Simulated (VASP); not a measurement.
# TaTlO3 (Pm-3m) in VASP: a series of runs

The runs below take TaTlO3 through single point, relaxation of cell and atoms, with PBEsol.

All numbers are computed with VASP 6.6.1; they aren't measurements. Logs are shortened: lines on timing, memory, paths and dates and some standing lists are left out, and cuts for length are marked.

## 1. The cell of the first run

Symmetry: Pm-3m, No. 221, cubic system. The conventional cell has a = 4.034 Å, b = 4.034 Å, c = 4.034 Å, α = 90.00°, β = 90.00°, γ = 90.00°. Ta (site symmetry m-3m) has 6 O at 2.02 Å within 2.7 Å. Within 3.8 Å of Tl (site symmetry m-3m) lie 12 O at 2.85 Å and 8 Ta at 3.49 Å. Within 2.7 Å of O (site symmetry 4/mmm) lie 2 Ta at 2.02 Å.

## 2. Single point, PBEsol

File INCAR:

```
ALGO = Normal
EDIFF = 1E-7
ENCUT = 520
GGA = PS
ISIF = 2
ISMEAR = 0
LASPH = T
LCHARG = T
LELF = T
LREAL = F
LVHAR = T
LWAVE = F
NBANDS = 29
NELM = 80
PREC = Accurate
SIGMA = 0.01
```

File KPOINTS:

```
k-points
0
Gamma
  6 6 6
```

File POSCAR:

```
TaTlO3
1.0
    4.0335713907      0.0000000000      0.0000000000
    0.0000000000      4.0335713907      0.0000000000
    0.0000000000      0.0000000000      4.0335713907
Ta Tl O
1 1 3
Direct
    0.5000000000      0.5000000000      0.5000000000
    0.0000000000      0.0000000000      0.0000000000
    0.5000000000      0.5000000000      0.0000000000
    0.5000000000      0.0000000000      0.5000000000
    0.0000000000      0.5000000000      0.5000000000
```

Potentials or basis: VASP PAW PBE potentials, release 64 (Ta_pv, Tl_d, O).

Run with:

```console
cat potpaw_PBE.64/Ta_pv/POTCAR potpaw_PBE.64/Tl_d/POTCAR potpaw_PBE.64/O/POTCAR > POTCAR
mpirun -np 1 vasp_std > vasp.out
```

OUTCAR:

```text
EDIFF = 1E-7
   ENCUT = 520
   GGA = PS
   ISIF = 2
   ISMEAR = 0
   LASPH = T
   LREAL = F
   NELM = 80
   PREC = Accurate

 ion  position               nearest neighbor table
   1  0.500  0.500  0.500-   3 2.02   4 2.02   5 2.02   3 2.02   4 2.02   5 2.02   2 3.49   2 3.49
                             2 3.49   2 3.49   2 3.49   2 3.49   2 3.49   2 3.49
   2  0.000  0.000  0.000-   3 2.85   4 2.85   5 2.85   4 2.85   5 2.85   3 2.85   5 2.85   5 2.85
                             3 2.85   4 2.85   4 2.85   3 2.85   1 3.49   1 3.49   1 3.49   1 3.49
   3  0.500  0.500  0.000-   1 2.02   1 2.02   2 2.85   2 2.85   2 2.85   2 2.85
   4  0.500  0.000  0.500-   1 2.02   1 2.02   2 2.85   2 2.85   2 2.85   2 2.85
   5  0.000  0.500  0.500-   1 2.02   1 2.02   2 2.85   2 2.85   2 2.85   2 2.85

  LATTYP: Found a simple cubic cell.
 ALAT       =     4.0335713907

  Lattice vectors:

 A1 = (   4.0335713907,   0.0000000000,   0.0000000000)
 A2 = (   0.0000000000,   4.0335713907,   0.0000000000)
 A3 = (   0.0000000000,   0.0000000000,   4.0335713907)

Analysis of symmetry for initial positions (statically):
=====================================================================
 Subroutine PRICEL returns:
 Original cell was already a primitive cell.

 Routine SETGRP: Setting up the symmetry group for a
 simple cubic supercell.

 Subroutine GETGRP returns: Found 48 space group operations
 (whereof 48 operations were pure point group operations)
 out of a pool of 48 trial point group operations.

The static configuration has the point symmetry O_h .

Analysis of symmetry for dynamics (positions and initial velocities):
=====================================================================
 Subroutine PRICEL returns:
 Original cell was already a primitive cell.

 Routine SETGRP: Setting up the symmetry group for a
 simple cubic supercell.

 Subroutine GETGRP returns: Found 48 space group operations
 (whereof 48 operations were pure point group operations)
 out of a pool of 48 trial point group operations.

The dynamic configuration has the point symmetry O_h .

 Subroutine INISYM returns: Found 48 space group operations
 (whereof 48 operations are pure point group operations),
 and found     1 'primitive' translations

----------------------------------------------------------------------------------------

                                     Primitive cell

  volume of cell :      65.6250

  direct lattice vectors                    reciprocal lattice vectors
     4.033571391  0.000000000  0.000000000     0.247919251  0.000000000  0.000000000
     0.000000000  4.033571391  0.000000000     0.000000000  0.247919251  0.000000000
     0.000000000  0.000000000  4.033571391     0.000000000  0.000000000  0.247919251

  length of vectors
     4.033571391  4.033571391  4.033571391     0.247919251  0.247919251  0.247919251

  position of ions in fractional coordinates (direct lattice)
     0.500000000  0.500000000  0.500000000
     0.000000000  0.000000000  0.000000000
     0.500000000  0.500000000  0.000000000
     0.500000000  0.000000000  0.500000000
     0.000000000  0.500000000  0.500000000

  ion indices of the primitive-cell ions
   primitive index   ion index
                 1           1
                 2           2
                 3           3
                 4           4
                 5           5

----------------------------------------------------------------------------------------

 KPOINTS: k-points

Automatic generation of k-mesh.
 Grid dimensions read from file:
 generate k-points for:    6    6    6

 Generating k-lattice:

  Cartesian coordinates                     Fractional coordinates (reciprocal lattice)
     0.041319875  0.000000000  0.000000000     0.166666667  0.000000000  0.000000000
     0.000000000  0.041319875  0.000000000     0.000000000  0.166666667  0.000000000
     0.000000000  0.000000000  0.041319875     0.000000000  0.000000000  0.166666667

  Length of vectors
     0.041319875  0.041319875  0.041319875

  Shift w.r.t. Gamma in fractional coordinates (k-lattice)
     0.000000000  0.000000000  0.000000000

 Subroutine IBZKPT returns following result:
 ===========================================

 Found     20 irreducible k-points:

 Following reciprocal coordinates:
            Coordinates               Weight
  0.000000  0.000000  0.000000      1.000000
  0.166667  0.000000  0.000000      6.000000
  0.333333  0.000000  0.000000      6.000000
  0.500000  0.000000  0.000000      3.000000
  0.166667  0.166667  0.000000     12.000000
  0.333333  0.166667  0.000000     24.000000
[... 12 lines left out ...]
  0.500000  0.500000  0.333333      6.000000
  0.500000  0.500000  0.500000      1.000000
   k-points           NKPTS =     20   k-points in BZ     NKDIM =     20   number of bands    NBANDS=     29
   number of dos      NEDOS =    301   number of ions     NIONS =      5
   total plane-waves  NPLWV =  27000
   dimension x,y,z NGX =    30 NGY =   30 NGZ =   30
   dimension x,y,z NGXF=    60 NGYF=   60 NGZF=   60
   ions per type =               1   1   3
   NGX,Y,Z   is equivalent  to a cutoff of  12.36, 12.36, 12.36 a.u.
   NGXF,Y,Z  is equivalent  to a cutoff of  24.73, 24.73, 24.73 a.u.
 SYSTEM =  unknown system
   PREC   = accura    normal or accurate (medium, high low for compatibility)
   ISTART =      0    job   : 0-new  1-cont  2-samecut
   ICHARG =      2    charge: 1-file 2-atom 10-const
   ISPIN  =      1    spin polarized calculation?
   LNONCOLLINEAR =      F non collinear calculations
   LSORBIT =      F    spin-orbit coupling
   LASPH  =      T    aspherical Exc in radial PAW
   ENCUT  =  520.0 eV  38.22 Ry    6.18 a.u.   7.50  7.50  7.50*2*pi/ulx,y,z
   NELM   =     80;   NELMIN=  2; NELMDL= -5     # of ELM steps
   EDIFF  = 0.1E-06   stopping-criterion for ELM
   LREAL  =      F    real-space projection
   EDIFFG = 0.1E-05   stopping-criterion for IOM
   NSW    =      0    number of steps for IOM
   IBRION =     -1    ionic relax: 0-MD 1-quasi-New 2-CG
   NFREE  =      0    steps in history (QN), initial steepest desc. (CG)
   ISIF   =      2    stress and relaxation
   ISYM   =      2    0-nonsym 1-usesym 2-fastsym
   POTIM  = 0.5000    time-step for ionic-motion
   TEBEG  =    0.0;   TEEND  =   0.0 temperature during run
   PSTRESS=    0.0 pullay stress
   NELECT =      42.0000    total number of electrons
   NUPDOWN=      -1.0000    fix difference up-down
   EMIN   =  10.00;   EMAX   =-10.00  energy-range for DOS
   EFERMI =   0.00;   METHOD = LEGACY
   ISMEAR =     0;   SIGMA  =   0.01  broadening in eV -4-tet -1-fermi 0-gaus
   EFERMI_NEDOS =   21; number of points for ismear=-14 and -15
   IALGO  =     38    algorithm
   IMIX   =      4    mixing-type and parameters
     AMIX     =   0.40;   BMIX     =  1.00
     AMIX_MAG =   1.60;   BMIX_MAG =  1.00
  volume/ion in A,a.u.               =      13.12        88.57
  Fermi-wavevector in a.u.,A,eV,Ry     =   1.410809  2.666042 27.080786  1.990382
  Thomas-Fermi vector in A             =   2.532725
   LORBIT       =      0    0 simple, 1 ext, 2 COOP (PROOUT), +10 PAW based schemes
   GGA     = PS    functional components
   LHFCALC =     F    Hartree Fock is set to
   AEXX    =    0.0000 exact exchange contribution
   IVDW    =     0    specifies the selected vdW correction
   LEPSILON=     F    determine dielectric tensor
   LRPA    =     F    only Hartree local field effects (RPA)
 non-spin polarized calculation
 Gauss-broadening in eV      SIGMA  =   0.01
  energy-cutoff  :      520.00
  volume of cell :       65.62
 maximum number of plane-waves:      1791
 NGX is ok and might be reduce to    30
   NGX = 15   NGY = 15   NGZ = 15

 number of electron      41.9999986 magnetization

 Free energy of the ion-electron system (eV)
  ---------------------------------------------------
  ext. energy  EPLUGINS =         0.00000000
  ---------------------------------------------------
  free energy    TOTEN  =       -41.86945370 eV

  energy without entropy =      -41.86945370  energy(sigma->0) =      -41.86945370

 E-fermi :   5.3524     XC(G=0): -11.7126

 val. band max:        5.2499595905   @ k =   0.5000   0.0000   0.0000
 cond. band min:       5.8329689679   @ k =   0.5000   0.0000   0.0000
 fundamental gap:      0.5830093774
 Fermi energy:         5.3523582728

 k-point     1 :       0.0000    0.0000    0.0000
  band No.  band energies     occupation
      1     -30.4886      2.00000
      2     -30.4886      2.00000
      3     -30.4886      2.00000
      4     -13.8886      2.00000
      5     -12.9948      2.00000
      6     -12.9948      2.00000
[... 21 lines left out ...]
     28      13.3239      0.00000
     29      13.3239      0.00000

 k-point     2 :       0.1667    0.0000    0.0000
  band No.  band energies     occupation
      1     -30.5081      2.00000
      2     -30.4879      2.00000
      3     -30.4879      2.00000
      4     -13.7710      2.00000
      5     -12.9858      2.00000
      6     -12.8629      2.00000
[... 21 lines left out ...]
     28      13.1617      0.00000
     29      13.1617      0.00000

 k-point     3 :       0.3333    0.0000    0.0000
  band No.  band energies     occupation
      1     -30.5466      2.00000
      2     -30.4865      2.00000
      3     -30.4865      2.00000
      4     -13.5928      2.00000
      5     -12.9675      2.00000
      6     -12.4956      2.00000
[... 21 lines left out ...]
     28      12.8860      0.00000
     29      12.8860      0.00000

 k-point     4 :       0.5000    0.0000    0.0000
  band No.  band energies     occupation
      1     -30.5656      2.00000
      2     -30.4857      2.00000
      3     -30.4857      2.00000
      4     -13.5271      2.00000
      5     -12.9583      2.00000
      6     -12.2578      2.00000
[... 469 lines left out ...]
     28      14.2536      0.00000
     29      15.1823      0.00000

 k-point    19 :       0.5000    0.5000    0.3333
  band No.  band energies     occupation
      1     -30.5598      2.00000
      2     -30.5598      2.00000
      3     -30.5402      2.00000
      4     -12.4816      2.00000
      5     -12.1836      2.00000
      6     -12.1836      2.00000
[... 21 lines left out ...]
     28      14.4940      0.00000
     29      15.9452      0.00000

 k-point    20 :       0.5000    0.5000    0.5000
  band No.  band energies     occupation
      1     -30.5590      2.00000
      2     -30.5590      2.00000
      3     -30.5590      2.00000
      4     -12.1830      2.00000
      5     -12.1830      2.00000
      6     -12.1830      2.00000
[... 21 lines left out ...]
     28      15.4589      0.00000
     29      15.4589      0.00000

------------------------ aborting loop because EDIFF is reached ----------------------------------------

  FORCE on cell =-STRESS in cart. coord.  units (eV):
  Direction    XX          YY          ZZ          XY          YZ          ZX
  --------------------------------------------------------------------------------------
  -------------------------------------------------------------------------------------
  Total        0.1711772      0.1711772      0.1711772      0.0000000     -0.0000000      0.0000000
  in kB        4.1791428      4.1791428      4.1791428      0.0000000     -0.0000000      0.0000000
  external PRESSURE =       4.1791428 kB  Pullay stress =       0.0000000 kB

 VOLUME and BASIS-vectors are now :
 -----------------------------------------------------------------------------
  energy-cutoff  :      520.00
  volume of cell :       65.62
      direct lattice vectors                 reciprocal lattice vectors
     4.033571391  0.000000000  0.000000000     0.247919251  0.000000000  0.000000000
     0.000000000  4.033571391  0.000000000     0.000000000  0.247919251  0.000000000
     0.000000000  0.000000000  4.033571391     0.000000000  0.000000000  0.247919251

 POSITION                                       TOTAL-FORCE (eV/Angst)
 -----------------------------------------------------------------------------------
      2.01679      2.01679      2.01679         0.000000      0.000000      0.000000
      0.00000      0.00000      0.00000         0.000000      0.000000      0.000000
      2.01679      2.01679      0.00000         0.000000      0.000000      0.000000
      2.01679      0.00000      2.01679         0.000000      0.000000      0.000000
      0.00000      2.01679      2.01679         0.000000      0.000000      0.000000
 -----------------------------------------------------------------------------------
    total drift:                                0.000000      0.000000     -0.000000

  FREE ENERGIE OF THE ION-ELECTRON SYSTEM (eV)
  ---------------------------------------------------
  free  energy   TOTEN  =       -41.8694536968 eV

  energy  without entropy=      -41.8694536968  energy(sigma->0) =      -41.86945370
```

Wall time 37 s (1 thread of Intel Xeon Platinum 8488C (Sapphire Rapids), shared host); peak memory 0.19 GiB.

What came out:

| Property | Result |
| --- | --- |
| Free energy | -41.8695 eV |
| Pressure | 0.4 GPa |
| Band gap on the k mesh | 0.58 eV, direct |

Caveat: the PAW data sets were made with another functional, which shifts forces and pressure a little; spin-orbit coupling is left out, which moves the levels of the heavy elements.

## 3. Relaxation of cell and atoms, PBEsol, target pressure -2 GPa, at which the enthalpy is minimised

This run uses another cell than the first one, of 13.61 Å³/atom, 1.037 times its volume.

File INCAR:

```
  ALGO = Normal
  EDIFF = 1E-6
  EDIFFG = -0.01
  ENCUT = 600
  GGA = PS
  IBRION = 2
  ISIF = 3
  ISMEAR = 0
  LASPH = True
  LCHARG = False
  LREAL = False
  LWAVE = False
  NELM = 60
  NSW = 80
  PREC = Accurate
  PSTRESS = -20.0
  SIGMA = 0.01
```

KPOINTS is that of step 2.

POSCAR, as its differences from that of step 2:

```diff
@@ -2,5 +2,5 @@
 1.0
-    4.0335713907      0.0000000000      0.0000000000
-    0.0000000000      4.0335713907      0.0000000000
-    0.0000000000      0.0000000000      4.0335713907
+    4.0828480000      0.0000000000      0.0000000000
+    0.0000000000      4.0828480000      0.0000000000
+    0.0000000000      0.0000000000      4.0828480000
 Ta Tl O
```

Potentials or basis: VASP PAW PBE potentials, release 64 (Ta_pv, Tl_d, O).

Run with:

```console
cat potpaw_PBE.64/Ta_pv/POTCAR potpaw_PBE.64/Tl_d/POTCAR potpaw_PBE.64/O/POTCAR > POTCAR
mpirun -np 1 vasp_std > vasp.out
```

Wall time 77 s (1 thread of Intel Xeon Platinum 8488C (Sapphire Rapids), shared host); peak memory 0.24 GiB.

The run converged. Its results:

```
Free energy                                            : -41.8769 eV
Relaxed volume                                         : 13.28 Å³/atom
Relaxed cell                                           : a = 4.049 Å, b = 4.049 Å, c = 4.049 Å, α = 90.00°, β = 90.00°, γ = 90.00°
Space group after relaxing (to 0.05 Å)                 : Pm-3m (No. 221)
Energy change on relaxing (the enthalpy is what falls) : -9.2 meV/atom
Ionic steps                                            : 3
Pressure after relaxing                                : -2.0 GPa
Band gap on the k mesh                                 : 0.61 eV, direct
```

The path:
| step | energy change (eV) | largest force (eV/Å) | pressure (GPa) | volume (Å³) |
| --- | --- | --- | --- | --- |
| 1 | 0.0000 | 0.0000 | -6.66 | 68.06 |
| 2 | -0.0282 | 0.0000 | 4.94 | 64.23 |
| 3 | -0.0462 | 0.0000 | -2.04 | 66.38 |

Final structure:
```
CELL_PARAMETERS angstrom
4.04899 0.00000 0.00000
0.00000 4.04899 0.00000
0.00000 0.00000 4.04899
ATOMIC_POSITIONS crystal
Ta 0.50000 0.50000 0.50000
Tl 0.00000 0.00000 0.00000
O 0.50000 0.50000 0.00000
O 0.50000 0.00000 0.50000
O 0.00000 0.50000 0.50000
```

Levels at points of the mesh, in eV from the valence-band top:
```
           k point  band 18  band 19  band 20  band 21  band 22  band 23  band 24  band 25
(0.00, 0.00, 0.00)    -2.60    -2.36    -2.36    -2.36     0.64     0.64     0.64     4.76
(0.50, 0.00, 0.00)    -2.63    -2.25    -2.25     0.00     0.61     3.05     3.15     3.15
(0.50, 0.50, 0.00)    -3.71    -3.27    -1.51    -0.90     3.22     3.22     4.53     5.10
(0.50, 0.50, 0.50)    -3.30    -1.57    -1.57    -1.57     4.43     4.43     4.43     6.77
```

Caveat: the cell is relaxed towards a set pressure, so the enthalpy falls and the energy may rise; the PAW data sets were made with another functional, which shifts forces and pressure a little; spin-orbit coupling is left out, which moves the levels of the heavy elements. As with any semilocal functional, this PBEsol gap is likely too small.

## 4. Relaxation of cell and atoms, PBEsol

This run uses another cell than the first one, of 13.61 Å³/atom, 1.037 times its volume.

File INCAR:

```
PREC = Accurate
ENCUT = 600
EDIFF = 1E-6
ISMEAR = 0
SIGMA = 0.01
LREAL = False
LASPH = True
NELM = 80
ALGO = Normal
ISIF = 3
LWAVE = False
LCHARG = False
GGA = PS
IBRION = 2
NSW = 80
EDIFFG = -0.01
```

File KPOINTS:

```
Automatic mesh
0
Gamma
  6 6 6
```

POSCAR is that of step 3.

Run with:

```console
cat potpaw_PBE.64/Ta_pv/POTCAR potpaw_PBE.64/Tl_d/POTCAR potpaw_PBE.64/O/POTCAR > POTCAR
mpirun -np 1 vasp_std > vasp.out
```

It took 74 s on 1 thread of Intel Xeon Platinum 8488C (Sapphire Rapids), shared host; peak memory 0.23 GiB.

Results (log left out):

```
Free energy                            : -41.8812 eV
Relaxed volume                         : 13.15 Å³/atom
Relaxed cell                           : a = 4.036 Å, b = 4.036 Å, c = 4.036 Å, α = 90.00°, β = 90.00°, γ = 90.00°
Space group after relaxing (to 0.05 Å) : Pm-3m (No. 221)
Energy gained by relaxing              : 10.1 meV/atom
Ionic steps                            : 3
Pressure after relaxing                : -0.1 GPa
Band gap on the k mesh                 : 0.59 eV, direct
```

Step by step:
| step | energy change (eV) | largest force (eV/Å) | pressure (GPa) | volume (Å³) |
| --- | --- | --- | --- | --- |
| 1 | 0.0000 | 0.0000 | -6.66 | 68.06 |
| 2 | 0.0506 | 0.0000 | 11.02 | 62.64 |
| 3 | -0.0505 | 0.0000 | -0.08 | 65.74 |

Final structure:
```
Ta Tl O
1.0
     4.03591    0.00000    0.00000
     0.00000    4.03591    0.00000
     0.00000    0.00000    4.03591
Ta Tl O
1 1 3
Cartesian
  2.0180 2.0180 2.0180
  0.0000 0.0000 0.0000
  2.0180 2.0180 0.0000
  2.0180 0.0000 2.0180
  0.0000 2.0180 2.0180
```

Levels at points of the mesh, in eV from the valence-band top:
| k point | band 17 | band 18 | band 19 | band 20 | band 21 | band 22 | band 23 | band 24 | band 25 |
| --- | --- | --- | --- | --- | --- | --- | --- | --- | --- |
| (0.00, 0.00, 0.00) | -2.66 | -2.66 | -2.40 | -2.40 | -2.40 | 0.62 | 0.62 | 0.62 | 4.83 |
| (0.50, 0.00, 0.00) | -3.66 | -2.68 | -2.30 | -2.30 | 0.00 | 0.59 | 3.05 | 3.17 | 3.17 |
| (0.50, 0.50, 0.00) | -3.78 | -3.78 | -3.30 | -1.55 | -0.90 | 3.24 | 3.24 | 4.57 | 5.10 |
| (0.50, 0.50, 0.50) | -6.43 | -3.32 | -1.61 | -1.61 | -1.61 | 4.47 | 4.47 | 4.47 | 6.79 |

Caveat: the PAW data sets were made with another functional, which shifts forces and pressure a little; spin-orbit coupling is left out, which moves the levels of the heavy elements. A k mesh can miss the band edges.

(Continued in part 2 of 2.)
